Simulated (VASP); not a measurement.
# YP2Pd2 (I4/mmm) in VASP: single point with PBEsol

Aim: the single point of YP2Pd2 with PBEsol.

Everything below comes from runs of VASP 6.6.1. Logs are shortened: lines on timing, memory, paths and dates and some standing lists are left out, and cuts for length are marked.

### 1 The cell of the first run

It takes space group I4/mmm (No. 139, tetragonal). Conventional cell: a = 4.202 Å, b = 4.202 Å, c = 9.985 Å, α = 90.00°, β = 90.00°, γ = 90.00°. Within 4.3 Å of Y (site symmetry 4/mmm) lie 10 P at 3.18 to 3.85 Å and 8 Pd at 3.26 Å and 4 Y at 4.20 Å. P (site symmetry 4mm) has 1 P at 2.28 Å and 4 Pd at 2.50 Å within 3.0 Å. Within 3.3 Å of Pd (site symmetry -4m2) lie 4 P at 2.50 Å and 4 Pd at 2.97 Å and 4 Y at 3.26 Å.

### 2 Single point, PBEsol (17.63 Å³/atom)

INCAR reads:

```
SYSTEM = YP2Pd2
ALGO     = Normal         ! electronic algorithm
EDIFF    = 1E-6           ! SCF threshold, eV
ENCUT    = 520            ! plane-wave cutoff, eV
GGA      = PS             ! functional
ISIF     = 2              ! what is computed and relaxed
ISMEAR   = 0              ! smearing method
LASPH    = .TRUE.         ! aspherical terms in the spheres
LCHARG   = .FALSE.        ! write CHGCAR
LREAL    = .FALSE.        ! projectors in reciprocal space
LWAVE    = .FALSE.        ! write WAVECAR
NBANDS   = 28             ! bands
NELM     = 80             ! most SCF steps
PREC     = Accurate       ! precision mode
SIGMA    = 0.1            ! smearing width, eV
```

KPOINTS reads:

```
k-points
0
G
  12 12 12
  0 0 0
```

POSCAR reads:

```
YP2Pd2
1.0
   -2.1011919526      2.1011919526      4.9925893052
    2.1011919526     -2.1011919526      4.9925893052
    2.1011919526      2.1011919526     -4.9925893052
Y P Pd
1 2 2
Direct
    0.0000000000      0.0000000000      0.0000000000
    0.3858408677      0.3858408677      0.0000000000
    0.6141591323      0.6141591323      0.0000000000
    0.7500000000      0.2500000000      0.5000000000
    0.2500000000      0.7500000000      0.5000000000
```

Potentials or basis: VASP PAW PBE potentials, release 64 (Y_sv, P, Pd).

The run is started by

```
$ cat potpaw_PBE.64/Y_sv/POTCAR potpaw_PBE.64/P/POTCAR potpaw_PBE.64/Pd/POTCAR > POTCAR
$ mpirun -np 1 vasp_std > vasp.out
```

OUTCAR:

```text
SYSTEM = YP2Pd2
   EDIFF = 1E-6
   ENCUT = 520
   GGA = PS
   ISIF = 2
   ISMEAR = 0
   LASPH = .TRUE.
   LREAL = .FALSE.
   NELM = 80
   PREC = Accurate

 ion  position               nearest neighbor table
   1  0.000  0.000  0.000-   3 3.18   3 3.18   3 3.18   2 3.18   3 3.18   2 3.18   2 3.18   2 3.18
                             5 3.26   4 3.26   5 3.26   4 3.26   4 3.26   4 3.26   5 3.26   5 3.26
   2  0.386  0.386  0.000-   3 2.28   4 2.50   5 2.50   5 2.50   4 2.50   1 3.18   1 3.18   1 3.18
                             1 3.18
   3  0.614  0.614  0.000-   2 2.28   4 2.50   5 2.50   4 2.50   5 2.50   1 3.18   1 3.18   1 3.18
                             1 3.18
   4  0.750  0.250  0.500-   2 2.50   3 2.50   2 2.50   3 2.50   5 2.97   5 2.97   5 2.97   5 2.97
                             1 3.26   1 3.26   1 3.26   1 3.26
   5  0.250  0.750  0.500-   2 2.50   3 2.50   2 2.50   3 2.50   4 2.97   4 2.97   4 2.97   4 2.97
                             1 3.26   1 3.26   1 3.26   1 3.26

  LATTYP: Found a body centered tetragonal cell.
 ALAT       =     4.2023839052
 C/A-ratio  =     2.3760748270

  Lattice vectors:

 A1 = (  -2.1011919526,   2.1011919526,   4.9925893052)
 A2 = (   2.1011919526,  -2.1011919526,   4.9925893052)
 A3 = (   2.1011919526,   2.1011919526,  -4.9925893052)

Analysis of symmetry for initial positions (statically):
=====================================================================
 Subroutine PRICEL returns:
 Original cell was already a primitive cell.

 Routine SETGRP: Setting up the symmetry group for a
 body centered tetragonal supercell.

 Subroutine GETGRP returns: Found 16 space group operations
 (whereof 16 operations were pure point group operations)
 out of a pool of 16 trial point group operations.

The static configuration has the point symmetry D_4h.

Analysis of symmetry for dynamics (positions and initial velocities):
=====================================================================
 Subroutine PRICEL returns:
 Original cell was already a primitive cell.

 Routine SETGRP: Setting up the symmetry group for a
 body centered tetragonal supercell.

 Subroutine GETGRP returns: Found 16 space group operations
 (whereof 16 operations were pure point group operations)
 out of a pool of 16 trial point group operations.

The dynamic configuration has the point symmetry D_4h.

 Subroutine INISYM returns: Found 16 space group operations
 (whereof 16 operations are pure point group operations),
 and found     1 'primitive' translations

----------------------------------------------------------------------------------------

                                     Primitive cell

  volume of cell :      88.1693

  direct lattice vectors                    reciprocal lattice vectors
    -2.101191953  2.101191953  4.992589305     0.000000000  0.237960173  0.100148434
     2.101191953 -2.101191953  4.992589305     0.237960173  0.000000000  0.100148434
     2.101191953  2.101191953 -4.992589305     0.237960173  0.237960173  0.000000000

  length of vectors
     5.809988228  5.809988228  5.809988228     0.258175817  0.258175817  0.336526504

  position of ions in fractional coordinates (direct lattice)
     0.000000000  0.000000000  0.000000000
     0.385840868  0.385840868  0.000000000
     0.614159132  0.614159132  0.000000000
     0.750000000  0.250000000  0.500000000
     0.250000000  0.750000000  0.500000000

  ion indices of the primitive-cell ions
   primitive index   ion index
                 1           1
                 2           2
                 3           3
                 4           4
                 5           5

----------------------------------------------------------------------------------------

 KPOINTS: k-points

Automatic generation of k-mesh.
 Grid dimensions read from file:
 generate k-points for:   12   12   12

 Generating k-lattice:

  Cartesian coordinates                     Fractional coordinates (reciprocal lattice)
     0.000000000  0.019830014  0.008345703     0.083333333  0.000000000  0.000000000
     0.019830014  0.000000000  0.008345703     0.000000000  0.083333333  0.000000000
     0.019830014  0.019830014  0.000000000     0.000000000  0.000000000  0.083333333

  Length of vectors
     0.021514651  0.021514651  0.028043875

  Shift w.r.t. Gamma in fractional coordinates (k-lattice)
     0.000000000  0.000000000  0.000000000

 Subroutine IBZKPT returns following result:
 ===========================================

 Found    163 irreducible k-points:

 Following reciprocal coordinates:
            Coordinates               Weight
  0.000000  0.000000  0.000000      1.000000
  0.083333  0.000000  0.000000      8.000000
  0.166667  0.000000  0.000000      8.000000
  0.250000 -0.000000  0.000000      8.000000
  0.333333 -0.000000  0.000000      8.000000
  0.416667 -0.000000  0.000000      8.000000
[... 16 lines left out ...]
  0.500000  0.166667  0.000000     16.000000
 -0.416667  0.166667  0.000000     16.000000
 [... further k-points ...]
   k-points           NKPTS =    163   k-points in BZ     NKDIM =    163   number of bands    NBANDS=     28
   number of dos      NEDOS =    301   number of ions     NIONS =      5
   total plane-waves  NPLWV = 110592
   dimension x,y,z NGX =    48 NGY =   48 NGZ =   48
   dimension x,y,z NGXF=    96 NGYF=   96 NGZF=   96
   ions per type =               1   2   2
   NGX,Y,Z   is equivalent  to a cutoff of  13.73, 13.73, 13.73 a.u.
   NGXF,Y,Z  is equivalent  to a cutoff of  27.47, 27.47, 27.47 a.u.
 SYSTEM =  YP2Pd2
   PREC   = accura    normal or accurate (medium, high low for compatibility)
   ISTART =      0    job   : 0-new  1-cont  2-samecut
   ICHARG =      2    charge: 1-file 2-atom 10-const
   ISPIN  =      1    spin polarized calculation?
   LNONCOLLINEAR =      F non collinear calculations
   LSORBIT =      F    spin-orbit coupling
   LASPH  =      T    aspherical Exc in radial PAW
   ENCUT  =  520.0 eV  38.22 Ry    6.18 a.u.  10.80 10.80 10.80*2*pi/ulx,y,z
   NELM   =     80;   NELMIN=  2; NELMDL= -5     # of ELM steps
   EDIFF  = 0.1E-05   stopping-criterion for ELM
   LREAL  =      F    real-space projection
   EDIFFG = 0.1E-04   stopping-criterion for IOM
   NSW    =      0    number of steps for IOM
   IBRION =     -1    ionic relax: 0-MD 1-quasi-New 2-CG
   NFREE  =      0    steps in history (QN), initial steepest desc. (CG)
   ISIF   =      2    stress and relaxation
   ISYM   =      2    0-nonsym 1-usesym 2-fastsym
   POTIM  = 0.5000    time-step for ionic-motion
   TEBEG  =    0.0;   TEEND  =   0.0 temperature during run
   PSTRESS=    0.0 pullay stress
   NELECT =      41.0000    total number of electrons
   NUPDOWN=      -1.0000    fix difference up-down
   EMIN   =  10.00;   EMAX   =-10.00  energy-range for DOS
   EFERMI =   0.00;   METHOD = LEGACY
   ISMEAR =     0;   SIGMA  =   0.10  broadening in eV -4-tet -1-fermi 0-gaus
   EFERMI_NEDOS =   21; number of points for ismear=-14 and -15
   IALGO  =     38    algorithm
   IMIX   =      4    mixing-type and parameters
     AMIX     =   0.40;   BMIX     =  1.00
     AMIX_MAG =   1.60;   BMIX_MAG =  1.00
  volume/ion in A,a.u.               =      17.63       119.00
  Fermi-wavevector in a.u.,A,eV,Ry     =   1.268324  2.396786 21.886969  1.608647
  Thomas-Fermi vector in A             =   2.401425
   LORBIT       =      0    0 simple, 1 ext, 2 COOP (PROOUT), +10 PAW based schemes
   GGA     = PS    functional components
   LHFCALC =     F    Hartree Fock is set to
   AEXX    =    0.0000 exact exchange contribution
   IVDW    =     0    specifies the selected vdW correction
   LEPSILON=     F    determine dielectric tensor
   LRPA    =     F    only Hartree local field effects (RPA)
 non-spin polarized calculation
 Gauss-broadening in eV      SIGMA  =   0.10
  energy-cutoff  :      520.00
  volume of cell :       88.17
 maximum number of plane-waves:      2393
 NGX is ok and might be reduce to    48
   NGX = 21   NGY = 21   NGZ = 21

 number of electron      40.9999999 magnetization

 Free energy of the ion-electron system (eV)
  ---------------------------------------------------
  ext. energy  EPLUGINS =         0.00000000
  ---------------------------------------------------
  free energy    TOTEN  =       -35.11133949 eV

  energy without entropy =      -35.10266708  energy(sigma->0) =      -35.10700329

 E-fermi :   8.1433     XC(G=0): -11.5619

 val. band max:        8.1398156685   @ k =   0.5000  -0.0000   0.0000
 cond. band min:       8.1477618429   @ k =  -0.3333  -0.3333   0.1667
 fundamental gap:      0.0079461745
 Fermi energy:         8.1432527088

 k-point     1 :       0.0000    0.0000    0.0000
  band No.  band energies     occupation
      1     -35.1539      2.00000
      2     -15.1330      2.00000
      3     -15.1330      2.00000
      4     -15.1284      2.00000
      5      -5.1762      2.00000
      6      -1.9658      2.00000
[... 20 lines left out ...]
     27      12.2806      0.00000
     28      12.4044      0.00000

 k-point     2 :       0.0833    0.0000    0.0000
  band No.  band energies     occupation
      1     -35.1537      2.00000
      2     -15.1387      2.00000
      3     -15.1324      2.00000
      4     -15.1282      2.00000
      5      -5.1343      2.00000
      6      -1.9837      2.00000
[... 20 lines left out ...]
     27      12.3030      0.00000
     28      12.4256      0.00000

 k-point     3 :       0.1667    0.0000    0.0000
  band No.  band energies     occupation
      1     -35.1532      2.00000
      2     -15.1540      2.00000
      3     -15.1306      2.00000
      4     -15.1274      2.00000
      5      -5.0166      2.00000
      6      -2.0329      2.00000
[... 616 lines left out ...]
      3     -15.1416      2.00000
      4     -15.1221      2.00000
      5      -4.4637      2.00000
      6      -2.1624      2.00000
[... 20 lines left out ...]
     27      11.7546      0.00000
     28      12.7221      0.00000

 k-point    24 :      -0.4167    0.1667    0.0000
  band No.  band energies     occupation
      1     -35.1505      2.00000
      2     -15.2055      2.00000
      3     -15.1424      2.00000
      4     -15.1219      2.00000
      5      -4.5315      2.00000
      6      -2.0838      2.00000
[... 20 lines left out ...]
     27      11.8485      0.00000
     28      12.4311      0.00000

 [... further k-points ...]

------------------------ aborting loop because EDIFF is reached ----------------------------------------

  FORCE on cell =-STRESS in cart. coord.  units (eV):
  Direction    XX          YY          ZZ          XY          YZ          ZX
  --------------------------------------------------------------------------------------
  -------------------------------------------------------------------------------------
  Total       -6.1741764     -6.1741764     -6.1676248      0.0000000      0.0000000     -0.0000000
  in kB     -112.1946962   -112.1946962   -112.0756419      0.0000000      0.0000000     -0.0000000
  external PRESSURE =    -112.1550114 kB  Pullay stress =       0.0000000 kB

 VOLUME and BASIS-vectors are now :
 -----------------------------------------------------------------------------
  energy-cutoff  :      520.00
  volume of cell :       88.17
      direct lattice vectors                 reciprocal lattice vectors
    -2.101191953  2.101191953  4.992589305     0.000000000  0.237960173  0.100148434
     2.101191953 -2.101191953  4.992589305     0.237960173  0.000000000  0.100148434
     2.101191953  2.101191953 -4.992589305     0.237960173  0.237960173  0.000000000

 POSITION                                       TOTAL-FORCE (eV/Angst)
 -----------------------------------------------------------------------------------
      0.00000      0.00000      0.00000        -0.000000     -0.000000     -0.000000
      0.00000      0.00000      3.85269         0.000000      0.000000      0.003862
      0.00000      0.00000      6.13249        -0.000000     -0.000000     -0.003862
      0.00000      2.10119      2.49629        -0.000000     -0.000000     -0.000000
      2.10119      0.00000      2.49629        -0.000000     -0.000000      0.000000
 -----------------------------------------------------------------------------------
    total drift:                                0.000000     -0.000000      0.000000

  FREE ENERGIE OF THE ION-ELECTRON SYSTEM (eV)
  ---------------------------------------------------
  free  energy   TOTEN  =       -35.1113394917 eV

  energy  without entropy=      -35.1026670818  energy(sigma->0) =      -35.10700329
```

Wall time 18 min (1 thread of Oxide Virtual Turin-like, shared host); peak memory 0.61 GiB.

Results:

```yaml
Free_energy: -35.1113 eV
Pressure: -11.2 GPa
Largest_force: 0.004 eV/Å
Band_gap_on_the_k_mesh: zero (an odd number of electrons rules out a gap without spin polarisation)
```

Forces in eV/Å, atoms in the order of the input:
```
Y    0.000  0.000  0.000
P    0.000  0.000  0.004
P    0.000  0.000 -0.004
Pd   0.000  0.000  0.000
Pd   0.000  0.000  0.000
```

Levels at points of the mesh, in eV from the Fermi level:
| k point | band 19 | band 20 | band 21 | band 22 | band 23 | band 24 |
| --- | --- | --- | --- | --- | --- | --- |
| (0.00, 0.00, 0.00) | -1.32 | -0.92 | -0.35 | -0.35 | 1.25 | 1.87 |
| (0.50, 0.00, 0.00) | -1.52 | 0.00 | 0.53 | 1.13 | 1.72 | 2.03 |
| (0.50, 0.50, 0.00) | -2.19 | -1.20 | -0.81 | 0.99 | 2.64 | 2.76 |
| (0.50, 0.50, 0.50) | -1.32 | 0.36 | 0.81 | 1.40 | 1.59 | 1.99 |

Caveat: the cell stands under tension; the PAW data sets were made with another functional, which shifts forces and pressure a little.
